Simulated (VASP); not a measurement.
# MgTl (Cmmm) in VASP: notebook

Runs on MgTl. Level: r2SCAN. Tasks: single point.

Program: VASP 6.6.1. These are calculated values, not measurements. Logs are shortened: lines on timing, memory, paths and dates and some standing lists are left out, and cuts for length are marked.

## 1. The cell of the first run

It takes space group Cmmm (No. 65, orthorhombic). The conventional cell has a = 4.755 Å, b = 5.526 Å, c = 3.635 Å, α = 90.00°, β = 90.00°, γ = 90.00°. Mg (site symmetry mmm) has 8 Tl at 2.99 to 3.31 Å and 6 Mg at 3.63 to 3.65 Å within 3.9 Å. Tl (site symmetry mmm) has 8 Mg at 2.99 to 3.31 Å and 6 Tl at 3.63 to 3.65 Å within 3.9 Å.

## 2. Single point, r2SCAN (strain -0.1500 x Voigt [0, 0, 0, 1, 0, 0])

POSCAR

```
MgTl
1.0
    3.6350000000      0.0000000000      0.0000000000
    0.0000000000      3.6350000000     -0.2726250000
    0.0000000000     -0.2726250000      3.6350000000
Mg Tl
1 1
Direct
    0.0000000000      0.0000000000      0.0000000000
    0.5000000000      0.5000000000      0.5000000000
```

INCAR.step1

```
SYSTEM = MgTl
PREC = Accurate ; ENCUT = 520
ISMEAR = 0 ; SIGMA = 0.15
LREAL = .FALSE. ; LASPH = .TRUE.
NELM = 80 ; NBANDS = 14
GGA = PE ; ALGO = Normal
EDIFF = 1E-4 ; LWAVE = .TRUE.
LCHARG = .FALSE.
```

INCAR.step2

```
SYSTEM = MgTl
PREC = Accurate ; ENCUT = 520
EDIFF = 1E-6 ; ISMEAR = 0
SIGMA = 0.15 ; LREAL = .FALSE.
LASPH = .TRUE. ; NELM = 80
ALGO = Normal ; ISIF = 2
LWAVE = .FALSE. ; LCHARG = .FALSE.
METAGGA = R2SCAN ; LMIXTAU = .TRUE.
NBANDS = 14 ; ISTART = 1
```

KPOINTS

```
Automatic mesh
0
G
  14 14 14
  0 0 0
```

Potentials or basis: VASP PAW PBE potentials, release 64 (Mg, Tl_d).

Command:

```bash
$ cat potpaw_PBE.64/Mg/POTCAR potpaw_PBE.64/Tl_d/POTCAR > POTCAR
$ cp INCAR.step1 INCAR
$ mpirun -np 1 vasp_std > vasp.out
$ cp INCAR.step2 INCAR
$ mpirun -np 1 vasp_std > vasp.out
```

OUTCAR:

```text
SYSTEM = MgTl
   PREC = Accurate
   ENCUT = 520
   EDIFF = 1E-6
   ISMEAR = 0
   LREAL = .FALSE.
   LASPH = .TRUE.
   NELM = 80
   ISIF = 2
   METAGGA = R2SCAN
   ISTART = 1

 ion  position               nearest neighbor table
   1  0.000  0.000  0.000-   2 2.99   2 2.99   2 2.99   2 2.99   2 3.31   2 3.31   2 3.31   2 3.31

   2  0.500  0.500  0.500-   1 2.99   1 2.99   1 2.99   1 2.99   1 3.31   1 3.31   1 3.31   1 3.31

  LATTYP: Found a base centered orthorhombic cell.
 ALAT       =     4.7551163268
 B/A-ratio  =     1.1621621622
 C/A-ratio  =     0.7644397634

  Lattice vectors:

 A1 = (   0.0000000000,   3.6350000000,  -0.2726250000)
 A2 = (   0.0000000000,  -0.2726250000,   3.6350000000)
 A3 = (   3.6350000000,   0.0000000000,   0.0000000000)

Analysis of symmetry for initial positions (statically):
=====================================================================
 Subroutine PRICEL returns:
 Original cell was already a primitive cell.

 Routine SETGRP: Setting up the symmetry group for a
 base centered orthorhombic supercell.

 Subroutine GETGRP returns: Found  8 space group operations
 (whereof  8 operations were pure point group operations)
 out of a pool of  8 trial point group operations.

The static configuration has the point symmetry D_2h.

Analysis of symmetry for dynamics (positions and initial velocities):
=====================================================================
 Subroutine PRICEL returns:
 Original cell was already a primitive cell.

 Routine SETGRP: Setting up the symmetry group for a
 base centered orthorhombic supercell.

 Subroutine GETGRP returns: Found  8 space group operations
 (whereof  8 operations were pure point group operations)
 out of a pool of  8 trial point group operations.

The dynamic configuration has the point symmetry D_2h.

 Subroutine INISYM returns: Found  8 space group operations
 (whereof  8 operations are pure point group operations),
 and found     1 'primitive' translations

----------------------------------------------------------------------------------------

                                     Primitive cell

  volume of cell :      47.7599

  direct lattice vectors                    reciprocal lattice vectors
     3.635000000  0.000000000  0.000000000     0.275103164  0.000000000  0.000000000
     0.000000000  3.635000000 -0.272625000     0.000000000  0.276659373  0.020749453
     0.000000000 -0.272625000  3.635000000     0.000000000  0.020749453  0.276659373

[... 93 lines left out ...]
   PSTRESS=    0.0 pullay stress
   NELECT =      15.0000    total number of electrons
   NUPDOWN=      -1.0000    fix difference up-down
   EMIN   =  10.00;   EMAX   =-10.00  energy-range for DOS
   EFERMI =   0.00;   METHOD = LEGACY
   ISMEAR =     0;   SIGMA  =   0.15  broadening in eV -4-tet -1-fermi 0-gaus
   EFERMI_NEDOS =   21; number of points for ismear=-14 and -15
   IALGO  =     38    algorithm
   IMIX   =      4    mixing-type and parameters
     AMIX     =   0.40;   BMIX     =  1.00
     AMIX_MAG =   1.60;   BMIX_MAG =  1.00
  volume/ion in A,a.u.               =      23.88       161.15
  Fermi-wavevector in a.u.,A,eV,Ry     =   1.112801  2.102889 16.848443  1.238326
  Thomas-Fermi vector in A             =   2.249379
   LORBIT       =      0    0 simple, 1 ext, 2 COOP (PROOUT), +10 PAW based schemes
   METAGGA = R2SCAN    functional components
   LHFCALC =     F    Hartree Fock is set to
   AEXX    =    0.0000 exact exchange contribution
   IVDW    =     0    specifies the selected vdW correction
   LEPSILON=     F    determine dielectric tensor
   LRPA    =     F    only Hartree local field effects (RPA)
 non-spin polarized calculation
 Gauss-broadening in eV      SIGMA  =   0.15
  energy-cutoff  :      520.00
  volume of cell :       47.76
 maximum number of plane-waves:      1308
 NGX is ok and might be reduce to    28
   NGX = 13   NGY = 13   NGZ = 13

 number of electron      14.9999997 magnetization

 Free energy of the ion-electron system (eV)
  ---------------------------------------------------
  ext. energy  EPLUGINS =         0.00000000
  ---------------------------------------------------
  free energy    TOTEN  =       -57.36980513 eV

  energy without entropy =      -57.36296798  energy(sigma->0) =      -57.36638656

 E-fermi :   5.6022     XC(G=0): -10.5169

 val. band max:        5.5993856929   @ k =   0.3571  -0.4286   0.4286
 cond. band min:       5.6026013343   @ k =   0.0714   0.1429   0.0714
 fundamental gap:      0.0032156414
 Fermi energy:         5.6021537594

 k-point     1 :       0.0000    0.0000    0.0000
  band No.  band energies     occupation
      1      -6.7530      2.00000
      2      -6.7267      2.00000
      3      -6.4359      2.00000
      4      -6.3976      2.00000
      5      -6.3320      2.00000
      6      -4.5831      2.00000
      7       7.7743      0.00000
      8       8.1182      0.00000
      9       8.9197      0.00000
     10       9.7554      0.00000
     11      11.1800      0.00000
     12      11.3227      0.00000
     13      17.1320      0.00000
     14      19.3003      0.00000
[... 377 lines left out ...]
      1      -6.6537      2.00000
      2      -6.6143      2.00000
      3      -6.4810      2.00000
      4      -6.4339      2.00000
      5      -6.3963      2.00000
      6      -1.9948      2.00000
      7       0.6991      2.00000
      8       8.0934      0.00000
      9      10.2360      0.00000
     10      11.0656      0.00000
     11      12.8350      0.00000
     12      13.7351      0.00000
     13      14.0048      0.00000
     14      16.3107      0.00000

 [... further k-points ...]

------------------------ aborting loop because EDIFF is reached ----------------------------------------

  FORCE on cell =-STRESS in cart. coord.  units (eV):
  Direction    XX          YY          ZZ          XY          YZ          ZX
  --------------------------------------------------------------------------------------
  -------------------------------------------------------------------------------------
  Total        0.0830783      0.1581367      0.1581367      0.0000000      0.4357887      0.0000000
  in kB        2.7869857      5.3049304      5.3049304      0.0000000     14.6191816      0.0000000
  external PRESSURE =       4.4656155 kB  Pullay stress =       0.0000000 kB

 VOLUME and BASIS-vectors are now :
 -----------------------------------------------------------------------------
  energy-cutoff  :      520.00
  volume of cell :       47.76
      direct lattice vectors                 reciprocal lattice vectors
     3.635000000  0.000000000  0.000000000     0.275103164  0.000000000  0.000000000
     0.000000000  3.635000000 -0.272625000     0.000000000  0.276659373  0.020749453
     0.000000000 -0.272625000  3.635000000     0.000000000  0.020749453  0.276659373

 POSITION                                       TOTAL-FORCE (eV/Angst)
 -----------------------------------------------------------------------------------
      0.00000      0.00000      0.00000         0.000000      0.000000      0.000000
      1.81750      1.68119      1.68119         0.000000     -0.000000      0.000000
 -----------------------------------------------------------------------------------
    total drift:                                0.000000      0.000000      0.000000

  FREE ENERGIE OF THE ION-ELECTRON SYSTEM (eV)
  ---------------------------------------------------
  free  energy   TOTEN  =       -57.3698051298 eV

  energy  without entropy=      -57.3629679821  energy(sigma->0) =      -57.36638656
```

It took 12 min on 1 thread of AMD EPYC 9R45 (Zen 5), shared host; peak memory 0.41 GiB.

Results:

```
Free energy            : -57.3698 eV
Pressure               : 0.4 GPa
Band gap on the k mesh : zero (an odd number of electrons rules out a gap without spin polarisation)
```

Stress tensor (GPa, compression positive):
```
0.28 0.00 0.00
0.00 0.53 1.46
0.00 1.46 0.53
```

Caveat: the cell differs from its parent crystal (strain -0.1500 x Voigt [0, 0, 0, 1, 0, 0]); the PAW data sets were made with another functional, which shifts forces and pressure a little; spin-orbit coupling is left out, which moves the levels of the heavy elements.

## 3. Single point, r2SCAN (strain +0.1312 x Voigt [0, 0, 0, 1, 0, 0])

POSCAR

```
MgTl
1.0
    3.6350000000      0.0000000000      0.0000000000
    0.0000000000      3.6350000000      0.2384560000
    0.0000000000      0.2384560000      3.6350000000
Mg Tl
1 1
Direct
    0.0000000000      0.0000000000      0.0000000000
    0.5000000000      0.5000000000      0.5000000000
```

INCAR.step1

```
PREC = Accurate ; ENCUT = 520
ISMEAR = 0 ; SIGMA = 0.15
LREAL = F ; LASPH = T
NELM = 100 ; NBANDS = 14
GGA = PE ; ALGO = Normal
EDIFF = 1E-4 ; LWAVE = T
LCHARG = F
```

INCAR.step2

```
PREC = Accurate ; ENCUT = 520
EDIFF = 1E-7 ; ISMEAR = 0
SIGMA = 0.15 ; LREAL = F
LASPH = T ; NELM = 100
ALGO = Normal ; ISIF = 2
LWAVE = F ; LCHARG = T
METAGGA = R2SCAN ; LMIXTAU = T
LELF = T ; LVHAR = T
NBANDS = 14 ; ISTART = 1
```

KPOINTS

```
Automatic mesh
0
Gamma
  14 14 14
```

Potentials or basis: VASP PAW PBE potentials, release 64 (Mg, Tl_d).

Command:

```bash
$ cat potpaw_PBE.64/Mg/POTCAR potpaw_PBE.64/Tl_d/POTCAR > POTCAR
$ cp INCAR.step1 INCAR
$ mpirun -np 1 vasp_std > vasp.out
$ cp INCAR.step2 INCAR
$ mpirun -np 1 vasp_std > vasp.out
```

OUTCAR:

```text
PREC = Accurate
   ENCUT = 520
   EDIFF = 1E-7
   ISMEAR = 0
   LREAL = F
   LASPH = T
   NELM = 100
   ISIF = 2
   METAGGA = R2SCAN
   ISTART = 1

 ion  position               nearest neighbor table
   1  0.000  0.000  0.000-   2 3.01   2 3.01   2 3.01   2 3.01   2 3.29   2 3.29   2 3.29   2 3.29

   2  0.500  0.500  0.500-   1 3.01   1 3.01   1 3.01   1 3.01   1 3.29   1 3.29   1 3.29   1 3.29

  LATTYP: Found a base centered orthorhombic cell.
 ALAT       =     4.8034385900
 B/A-ratio  =     1.1404109589
 C/A-ratio  =     0.7567495518

  Lattice vectors:

 A1 = (   0.0000000000,  -0.2384560000,  -3.6350000000)
 A2 = (   0.0000000000,   3.6350000000,   0.2384560000)
 A3 = (   3.6350000000,   0.0000000000,   0.0000000000)

Analysis of symmetry for initial positions (statically):
=====================================================================
 Subroutine PRICEL returns:
 Original cell was already a primitive cell.

 Routine SETGRP: Setting up the symmetry group for a
 base centered orthorhombic supercell.

 Subroutine GETGRP returns: Found  8 space group operations
 (whereof  8 operations were pure point group operations)
[... 179 lines left out ...]
      6      -4.5851      2.00000
      7       7.7929      0.00000
      8       8.1197      0.00000
      9       8.7965      0.00000
     10       9.7108      0.00000
     11      11.1554      0.00000
     12      11.2648      0.00000
     13      17.4986      0.00000
     14      19.5623      0.00000
[... 377 lines left out ...]
      1      -6.6561      2.00000
      2      -6.6040      2.00000
      3      -6.4850      2.00000
      4      -6.4322      2.00000
      5      -6.3931      2.00000
      6      -1.9953      2.00000
      7       0.6951      2.00000
      8       8.0830      0.00000
      9      10.1936      0.00000
     10      11.0017      0.00000
     11      12.8582      0.00000
     12      13.6529      0.00000
     13      13.8883      0.00000
     14      16.3162      0.00000

 [... further k-points ...]

------------------------ aborting loop because EDIFF is reached ----------------------------------------

  FORCE on cell =-STRESS in cart. coord.  units (eV):
  Direction    XX          YY          ZZ          XY          YZ          ZX
  --------------------------------------------------------------------------------------
  -------------------------------------------------------------------------------------
  Total        0.0279563      0.0953312      0.0953312      0.0000000     -0.3470817      0.0000000
  in kB        0.9365900      3.1937835      3.1937835      0.0000000    -11.6279194      0.0000000
  external PRESSURE =       2.4413857 kB  Pullay stress =       0.0000000 kB

 VOLUME and BASIS-vectors are now :
 -----------------------------------------------------------------------------
  energy-cutoff  :      520.00
  volume of cell :       47.82
      direct lattice vectors                 reciprocal lattice vectors
     3.635000000  0.000000000  0.000000000     0.275103164  0.000000000  0.000000000
     0.000000000  3.635000000  0.238456000     0.000000000  0.276292148 -0.018124765
     0.000000000  0.238456000  3.635000000     0.000000000 -0.018124765  0.276292148

 POSITION                                       TOTAL-FORCE (eV/Angst)
 -----------------------------------------------------------------------------------
      0.00000      0.00000      0.00000         0.000000     -0.000000     -0.000000
      1.81750      1.93673      1.93673         0.000000      0.000000      0.000000
 -----------------------------------------------------------------------------------
    total drift:                                0.000000      0.000000      0.000000

  FREE ENERGIE OF THE ION-ELECTRON SYSTEM (eV)
  ---------------------------------------------------
  free  energy   TOTEN  =       -57.3773360431 eV

  energy  without entropy=      -57.3700560519  energy(sigma->0) =      -57.37369605
```

It took 9.8 min on 1 thread of AMD EPYC 9R45 (Zen 5), shared host; peak memory 0.41 GiB.

What came out:

```yaml
Free_energy: -57.3773 eV
Pressure: 0.2 GPa
Band_gap_on_the_k_mesh: zero (an odd number of electrons rules out a gap without spin polarisation)
```

Caveat: the cell differs from its parent crystal (strain +0.1312 x Voigt [0, 0, 0, 1, 0, 0]); the PAW data sets were made with another functional, which shifts forces and pressure a little; spin-orbit coupling is left out, which moves the levels of the heavy elements.

The gap in the log of VASP goes by the Fermi energy; the results here count the filled bands.